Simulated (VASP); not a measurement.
# YInAu (P-62m) in VASP: single point with r2SCAN

Aim: the single point of YInAu with r2SCAN.

Program: VASP 6.6.1. These are calculated values, not measurements. Logs are shortened: lines on timing, memory, paths and dates and some standing lists are left out, and cuts for length are marked.

### 1 The cell of the first run

The structure is hexagonal, space group P-62m (No. 189). The conventional cell has a = 7.520 Å, b = 7.520 Å, c = 3.942 Å, α = 90.00°, β = 90.00°, γ = 120.00°. Y (site symmetry m2m) has 5 Au at 3.02 to 3.05 Å and 6 In at 3.20 to 3.32 Å and 6 Y at 3.94 to 3.96 Å within 4.0 Å. In (site symmetry m2m) has 4 Au at 2.77 to 2.83 Å and 6 Y at 3.20 to 3.32 Å and 2 In at 3.38 Å within 3.7 Å. Au (site symmetry -6) has 3 In at 2.83 Å and 6 Y at 3.02 Å within 3.7 Å. Within 3.7 Å of Au (site symmetry -62m) lie 6 In at 2.77 Å and 3 Y at 3.05 Å.

### 2 Single point, r2SCAN

POSCAR

```
YInAu
1.0
    7.5203599702      0.0000000029      0.0000000000
   -3.7601799876      6.5128227784      0.0000000000
    0.0000000000      0.0000000000      3.9421288500
Y In Au
3 3 3
Direct
    0.5942391194      0.0000000000      0.5000000000
    0.4057608806      0.4057608806      0.5000000000
    0.0000000000      0.5942391194      0.5000000000
    0.2593299728      0.0000000000      0.0000000000
    0.7406700272      0.7406700272      0.0000000000
    0.0000000000      0.2593299728      0.0000000000
    0.3333333333      0.6666666667      0.0000000000
    0.6666666667      0.3333333333      0.0000000000
    0.0000000000      0.0000000000      0.5000000000
```

INCAR.step1

```
SYSTEM = YInAu
ALGO = Normal
EDIFF = 1E-4
ENCUT = 520
GGA = PE
ISMEAR = -1
LASPH = .True.
LCHARG = .False.
LREAL = .False.
LWAVE = .True.
NBANDS = 62
NELM = 100
PREC = Accurate
SIGMA = 0.1
```

INCAR.step2

```
SYSTEM = YInAu
ALGO = Normal
EDIFF = 1E-6
ENCUT = 520
ISIF = 2
ISMEAR = -1
ISTART = 1
LASPH = .True.
LCHARG = .False.
LMIXTAU = .True.
LREAL = .False.
LWAVE = .False.
METAGGA = R2SCAN
NBANDS = 62
NELM = 100
PREC = Accurate
SIGMA = 0.1
```

KPOINTS

```
k-points
0
Gamma
  5 5 8
  0 0 0
```

Potentials or basis: VASP PAW PBE potentials, release 64 (Y_sv, In_d, Au).

The run is started by

```sh
$ cat potpaw_PBE.64/Y_sv/POTCAR potpaw_PBE.64/In_d/POTCAR potpaw_PBE.64/Au/POTCAR > POTCAR
$ cp INCAR.step1 INCAR
$ mpirun -np 1 vasp_std > vasp.out
$ cp INCAR.step2 INCAR
$ mpirun -np 1 vasp_std > vasp.out
```

OUTCAR:

```text
SYSTEM = YInAu
   EDIFF = 1E-6
   ENCUT = 520
   ISIF = 2
   ISMEAR = -1
   ISTART = 1
   LASPH = .True.
   LREAL = .False.
   METAGGA = R2SCAN
   NELM = 100
   PREC = Accurate

 ion  position               nearest neighbor table
   1  0.594  0.000  0.500-   8 3.02   8 3.02   7 3.02   7 3.02   9 3.05   4 3.20   4 3.20   5 3.32
                             5 3.32   6 3.32   6 3.32   2 3.96   3 3.96   2 3.96   3 3.96
   2  0.406  0.406  0.500-   8 3.02   8 3.02   7 3.02   7 3.02   9 3.05   5 3.20   5 3.20   6 3.32
                             6 3.32   4 3.32   4 3.32   3 3.96   3 3.96   1 3.96   1 3.96
   3  0.000  0.594  0.500-   7 3.02   7 3.02   8 3.02   8 3.02   9 3.05   6 3.20   6 3.20   5 3.32
                             5 3.32   4 3.32   4 3.32   2 3.96   2 3.96   1 3.96   1 3.96
   4  0.259  0.000  0.000-   9 2.77   9 2.77   7 2.83   8 2.83   1 3.20   1 3.20   2 3.32   2 3.32
                             3 3.32   3 3.32   6 3.38   5 3.38
   5  0.741  0.741  0.000-   9 2.77   9 2.77   7 2.83   8 2.83   2 3.20   2 3.20   3 3.32   3 3.32
                             1 3.32   1 3.32   4 3.38   6 3.38
   6  0.000  0.259  0.000-   9 2.77   9 2.77   8 2.83   7 2.83   3 3.20   3 3.20   2 3.32   2 3.32
                             1 3.32   1 3.32   4 3.38   5 3.38
   7  0.333  0.667  0.000-   4 2.83   6 2.83   5 2.83   3 3.02   3 3.02   1 3.02   1 3.02   2 3.02
                             2 3.02
   8  0.667  0.333  0.000-   6 2.83   4 2.83   5 2.83   1 3.02   1 3.02   3 3.02   3 3.02   2 3.02
                             2 3.02
   9  0.000  0.000  0.500-   4 2.77   4 2.77   6 2.77   6 2.77   5 2.77   5 2.77   1 3.05   3 3.05
                             2 3.05

  LATTYP: Found a hexagonal cell.
 ALAT       =     7.5203599702
 C/A-ratio  =     0.5241941696

  Lattice vectors:

 A1 = (   7.5203599702,   0.0000000029,   0.0000000000)
 A2 = (  -3.7601799876,   6.5128227784,   0.0000000000)
 A3 = (   0.0000000000,   0.0000000000,   3.9421288500)

Analysis of symmetry for initial positions (statically):
=====================================================================
 Subroutine PRICEL returns:
 Original cell was already a primitive cell.

 Routine SETGRP: Setting up the symmetry group for a
 hexagonal supercell.

 Subroutine GETGRP returns: Found 12 space group operations
 (whereof 12 operations were pure point group operations)
 out of a pool of 24 trial point group operations.

The static configuration has the point symmetry D_3h.

Analysis of symmetry for dynamics (positions and initial velocities):
=====================================================================
 Subroutine PRICEL returns:
 Original cell was already a primitive cell.

 Routine SETGRP: Setting up the symmetry group for a
 hexagonal supercell.

 Subroutine GETGRP returns: Found 12 space group operations
 (whereof 12 operations were pure point group operations)
 out of a pool of 24 trial point group operations.

The dynamic configuration has the point symmetry D_3h.

 Subroutine INISYM returns: Found 12 space group operations
 (whereof 12 operations are pure point group operations),
 and found     1 'primitive' translations

----------------------------------------------------------------------------------------

                                     Primitive cell

  volume of cell :     193.0806

  direct lattice vectors                    reciprocal lattice vectors
     7.520359970  0.000000003  0.000000000     0.132972358  0.076771627  0.000000000
    -3.760179988  6.512822778  0.000000000    -0.000000000  0.153543254  0.000000000
     0.000000000  0.000000000  3.942128850     0.000000000  0.000000000  0.253670044

  length of vectors
     7.520359970  7.520359970  3.942128850     0.153543254  0.153543254  0.253670044

  position of ions in fractional coordinates (direct lattice)
     0.594239119  1.000000000  0.500000000
     0.405760881  0.405760881  0.500000000
     1.000000000  0.594239119  0.500000000
     0.259329973  1.000000000  0.000000000
     0.740670027  0.740670027  0.000000000
     1.000000000  0.259329973  0.000000000
     0.333333333  0.666666667  0.000000000
     0.666666667  0.333333333  0.000000000
     0.000000000  0.000000000  0.500000000

  ion indices of the primitive-cell ions
   primitive index   ion index
                 1           1
                 2           2
                 3           3
                 4           4
                 5           5
                 6           6
                 7           7
                 8           8
                 9           9

----------------------------------------------------------------------------------------

 KPOINTS: k-points

Automatic generation of k-mesh.
 Grid dimensions read from file:
 generate k-points for:    5    5    8

 Generating k-lattice:

  Cartesian coordinates                     Fractional coordinates (reciprocal lattice)
     0.026594472  0.015354325  0.000000000     0.200000000 -0.000000000  0.000000000
    -0.000000000  0.030708651  0.000000000    -0.000000000  0.200000000  0.000000000
     0.000000000  0.000000000  0.031708756     0.000000000  0.000000000  0.125000000

  Length of vectors
     0.030708651  0.030708651  0.031708756

  Shift w.r.t. Gamma in fractional coordinates (k-lattice)
     0.000000000  0.000000000  0.000000000

 Subroutine IBZKPT returns following result:
 ===========================================

 Found     25 irreducible k-points:

 Following reciprocal coordinates:
            Coordinates               Weight
  0.000000  0.000000  0.000000      1.000000
  0.200000  0.000000  0.000000      6.000000
  0.400000  0.000000  0.000000      6.000000
  0.200000  0.200000  0.000000      6.000000
  0.400000  0.200000  0.000000      6.000000
  0.000000  0.000000  0.125000      2.000000
[... 16 lines left out ...]
  0.400000  0.000000  0.500000      6.000000
  0.200000  0.200000  0.500000      6.000000
   k-points           NKPTS =     25   k-points in BZ     NKDIM =     25   number of bands    NBANDS=     62
   number of dos      NEDOS =    301   number of ions     NIONS =      9
   total plane-waves  NPLWV =  94080
   dimension x,y,z NGX =    56 NGY =   56 NGZ =   30
   dimension x,y,z NGXF=   112 NGYF=  112 NGZF=   60
   ions per type =               3   3   3
   NGX,Y,Z   is equivalent  to a cutoff of  12.38, 12.38, 12.65 a.u.
   NGXF,Y,Z  is equivalent  to a cutoff of  24.76, 24.76, 25.30 a.u.
 SYSTEM =  YInAu
   PREC   = accura    normal or accurate (medium, high low for compatibility)
   ISTART =      1    job   : 0-new  1-cont  2-samecut
   ICHARG =      0    charge: 1-file 2-atom 10-const
   ISPIN  =      1    spin polarized calculation?
   LNONCOLLINEAR =      F non collinear calculations
   LSORBIT =      F    spin-orbit coupling
   LASPH  =      T    aspherical Exc in radial PAW
   ENCUT  =  520.0 eV  38.22 Ry    6.18 a.u.  13.98 13.98  7.33*2*pi/ulx,y,z
   NELM   =    100;   NELMIN=  2; NELMDL=  0     # of ELM steps
   EDIFF  = 0.1E-05   stopping-criterion for ELM
   LREAL  =      F    real-space projection
   EDIFFG = 0.1E-04   stopping-criterion for IOM
   NSW    =      0    number of steps for IOM
   IBRION =     -1    ionic relax: 0-MD 1-quasi-New 2-CG
   NFREE  =      0    steps in history (QN), initial steepest desc. (CG)
   ISIF   =      2    stress and relaxation
   ISYM   =      2    0-nonsym 1-usesym 2-fastsym
   POTIM  = 0.5000    time-step for ionic-motion
   TEBEG  =    0.0;   TEEND  =   0.0 temperature during run
   PSTRESS=    0.0 pullay stress
   NELECT =     105.0000    total number of electrons
   NUPDOWN=      -1.0000    fix difference up-down
   EMIN   =  10.00;   EMAX   =-10.00  energy-range for DOS
   EFERMI =   0.00;   METHOD = LEGACY
   ISMEAR =    -1;   SIGMA  =   0.10  broadening in eV -4-tet -1-fermi 0-gaus
   EFERMI_NEDOS =   21; number of points for ismear=-14 and -15
   IALGO  =     38    algorithm
   IMIX   =      4    mixing-type and parameters
     AMIX     =   0.40;   BMIX     =  1.00
     AMIX_MAG =   1.60;   BMIX_MAG =  1.00
  volume/ion in A,a.u.               =      21.45       144.77
  Fermi-wavevector in a.u.,A,eV,Ry     =   1.336262  2.525169 24.294519  1.785597
  Thomas-Fermi vector in A             =   2.464902
   LORBIT       =      0    0 simple, 1 ext, 2 COOP (PROOUT), +10 PAW based schemes
   METAGGA = R2SCAN    functional components
   LHFCALC =     F    Hartree Fock is set to
   AEXX    =    0.0000 exact exchange contribution
   IVDW    =     0    specifies the selected vdW correction
   LEPSILON=     F    determine dielectric tensor
   LRPA    =     F    only Hartree local field effects (RPA)
 non-spin polarized calculation
  energy-cutoff  :      520.00
  volume of cell :      193.08
 maximum number of plane-waves:      5246
 NGX is ok and might be reduce to    56
   NGX = 27   NGY = 27   NGZ = 15

 number of electron     104.9999998 magnetization

 Free energy of the ion-electron system (eV)
  ---------------------------------------------------
  ext. energy  EPLUGINS =         0.00000000
  ---------------------------------------------------
  free energy    TOTEN  =      -288.10815824 eV

  energy without entropy =     -288.01235359  energy(sigma->0) =     -288.06025591

 E-fermi :   7.7407     XC(G=0): -12.1338

 val. band max:        7.7328781684   @ k =   0.4000   0.0000   0.2500
 cond. band min:       7.7479618083   @ k =   0.4000   0.2000   0.2500
 fundamental gap:      0.0150836399
 Fermi energy:         7.7407252142

 k-point     1 :       0.0000    0.0000    0.0000
  band No.  band energies     occupation
      1     -36.6132      2.00000
      2     -36.6021      2.00000
      3     -36.6021      2.00000
      4     -16.0486      2.00000
      5     -16.0486      2.00000
      6     -16.0451      2.00000
[... 54 lines left out ...]
     61      10.3828      0.00000
     62      11.6824      0.00000

 k-point     2 :       0.2000    0.0000    0.0000
  band No.  band energies     occupation
      1     -36.6122      2.00000
      2     -36.6031      2.00000
      3     -36.6022      2.00000
      4     -16.0595      2.00000
      5     -16.0493      2.00000
      6     -16.0167      2.00000
[... 54 lines left out ...]
     61      10.5933      0.00000
     62      11.7275      0.00000

 k-point     3 :       0.4000    0.0000    0.0000
  band No.  band energies     occupation
      1     -36.6100      2.00000
      2     -36.6052      2.00000
      3     -36.6023      2.00000
      4     -16.0633      2.00000
      5     -16.0386      2.00000
      6     -16.0157      2.00000
[... 1354 lines left out ...]
     61      10.8167      0.00000
     62      10.8814      0.00000

 k-point    24 :       0.2000    0.2000    0.5000
  band No.  band energies     occupation
      1     -36.6028      2.00000
      2     -36.5978      2.00000
      3     -36.5957      2.00000
      4     -16.0928      2.00000
      5     -16.0707      2.00000
      6     -16.0632      2.00000
[... 54 lines left out ...]
     61      10.6998      0.00000
     62      11.0158      0.00000

 [... further k-points ...]

------------------------ aborting loop because EDIFF is reached ----------------------------------------

  FORCE on cell =-STRESS in cart. coord.  units (eV):
  Direction    XX          YY          ZZ          XY          YZ          ZX
  --------------------------------------------------------------------------------------
  -------------------------------------------------------------------------------------
  Total        8.4187379      8.4187379      7.7175031      0.0000000      0.0000000      0.0000000
  in kB       69.8584371     69.8584371     64.0396115      0.0000000      0.0000000      0.0000000
  external PRESSURE =      67.9188286 kB  Pullay stress =       0.0000000 kB

 VOLUME and BASIS-vectors are now :
 -----------------------------------------------------------------------------
  energy-cutoff  :      520.00
  volume of cell :      193.08
      direct lattice vectors                 reciprocal lattice vectors
     7.520359970  0.000000003  0.000000000     0.132972358  0.076771627  0.000000000
    -3.760179988  6.512822778  0.000000000    -0.000000000  0.153543254  0.000000000
     0.000000000  0.000000000  3.942128850     0.000000000  0.000000000  0.253670044

 POSITION                                       TOTAL-FORCE (eV/Angst)
 -----------------------------------------------------------------------------------
      4.46889      0.00000      1.97106         0.001107      0.000000     -0.000000
      1.52573      2.64265      1.97106        -0.000553     -0.000958     -0.000000
     -2.23445      3.87017      1.97106        -0.000553      0.000958     -0.000000
      1.95025      0.00000      0.00000         0.007523      0.000000      0.000000
      2.78505      4.82385      0.00000        -0.003762     -0.006515     -0.000000
     -0.97513      1.68897      0.00000        -0.003762      0.006515      0.000000
     -0.00000      4.34188      0.00000        -0.000000     -0.000000     -0.000000
      3.76018      2.17094      0.00000        -0.000000     -0.000000     -0.000000
      0.00000      0.00000      1.97106        -0.000000     -0.000000     -0.000000
 -----------------------------------------------------------------------------------
    total drift:                                0.000055      0.000095     -0.000000

  FREE ENERGIE OF THE ION-ELECTRON SYSTEM (eV)
  ---------------------------------------------------
  free  energy   TOTEN  =      -288.1081582372 eV

  energy  without entropy=     -288.0123535922  energy(sigma->0) =     -288.06025591
```

It took 21 min on 1 thread of Intel Xeon (Emerald Rapids), shared host; peak memory 0.51 GiB.

What came out:

```yaml
Free_energy: -288.1082 eV
Pressure: 6.8 GPa
Largest_force: 0.008 eV/Å
Band_gap_on_the_k_mesh: zero (an odd number of electrons rules out a gap without spin polarisation)
```

Forces on the atoms (eV/Å):
```
Y    0.001  0.000  0.000
Y   -0.001 -0.001  0.000
Y   -0.001  0.001  0.000
In   0.008  0.000  0.000
In  -0.004 -0.007  0.000
In  -0.004  0.007  0.000
Au   0.000  0.000  0.000
Au   0.000  0.000  0.000
Au   0.000  0.000  0.000
```

Stress tensor (GPa, compression positive):
```
6.99 0.00 0.00
0.00 6.99 0.00
0.00 0.00 6.40
```

Caveat: the cell stands under pressure; the PAW data sets were made with another functional, which shifts forces and pressure a little; spin-orbit coupling is left out, which moves the levels of the heavy elements.
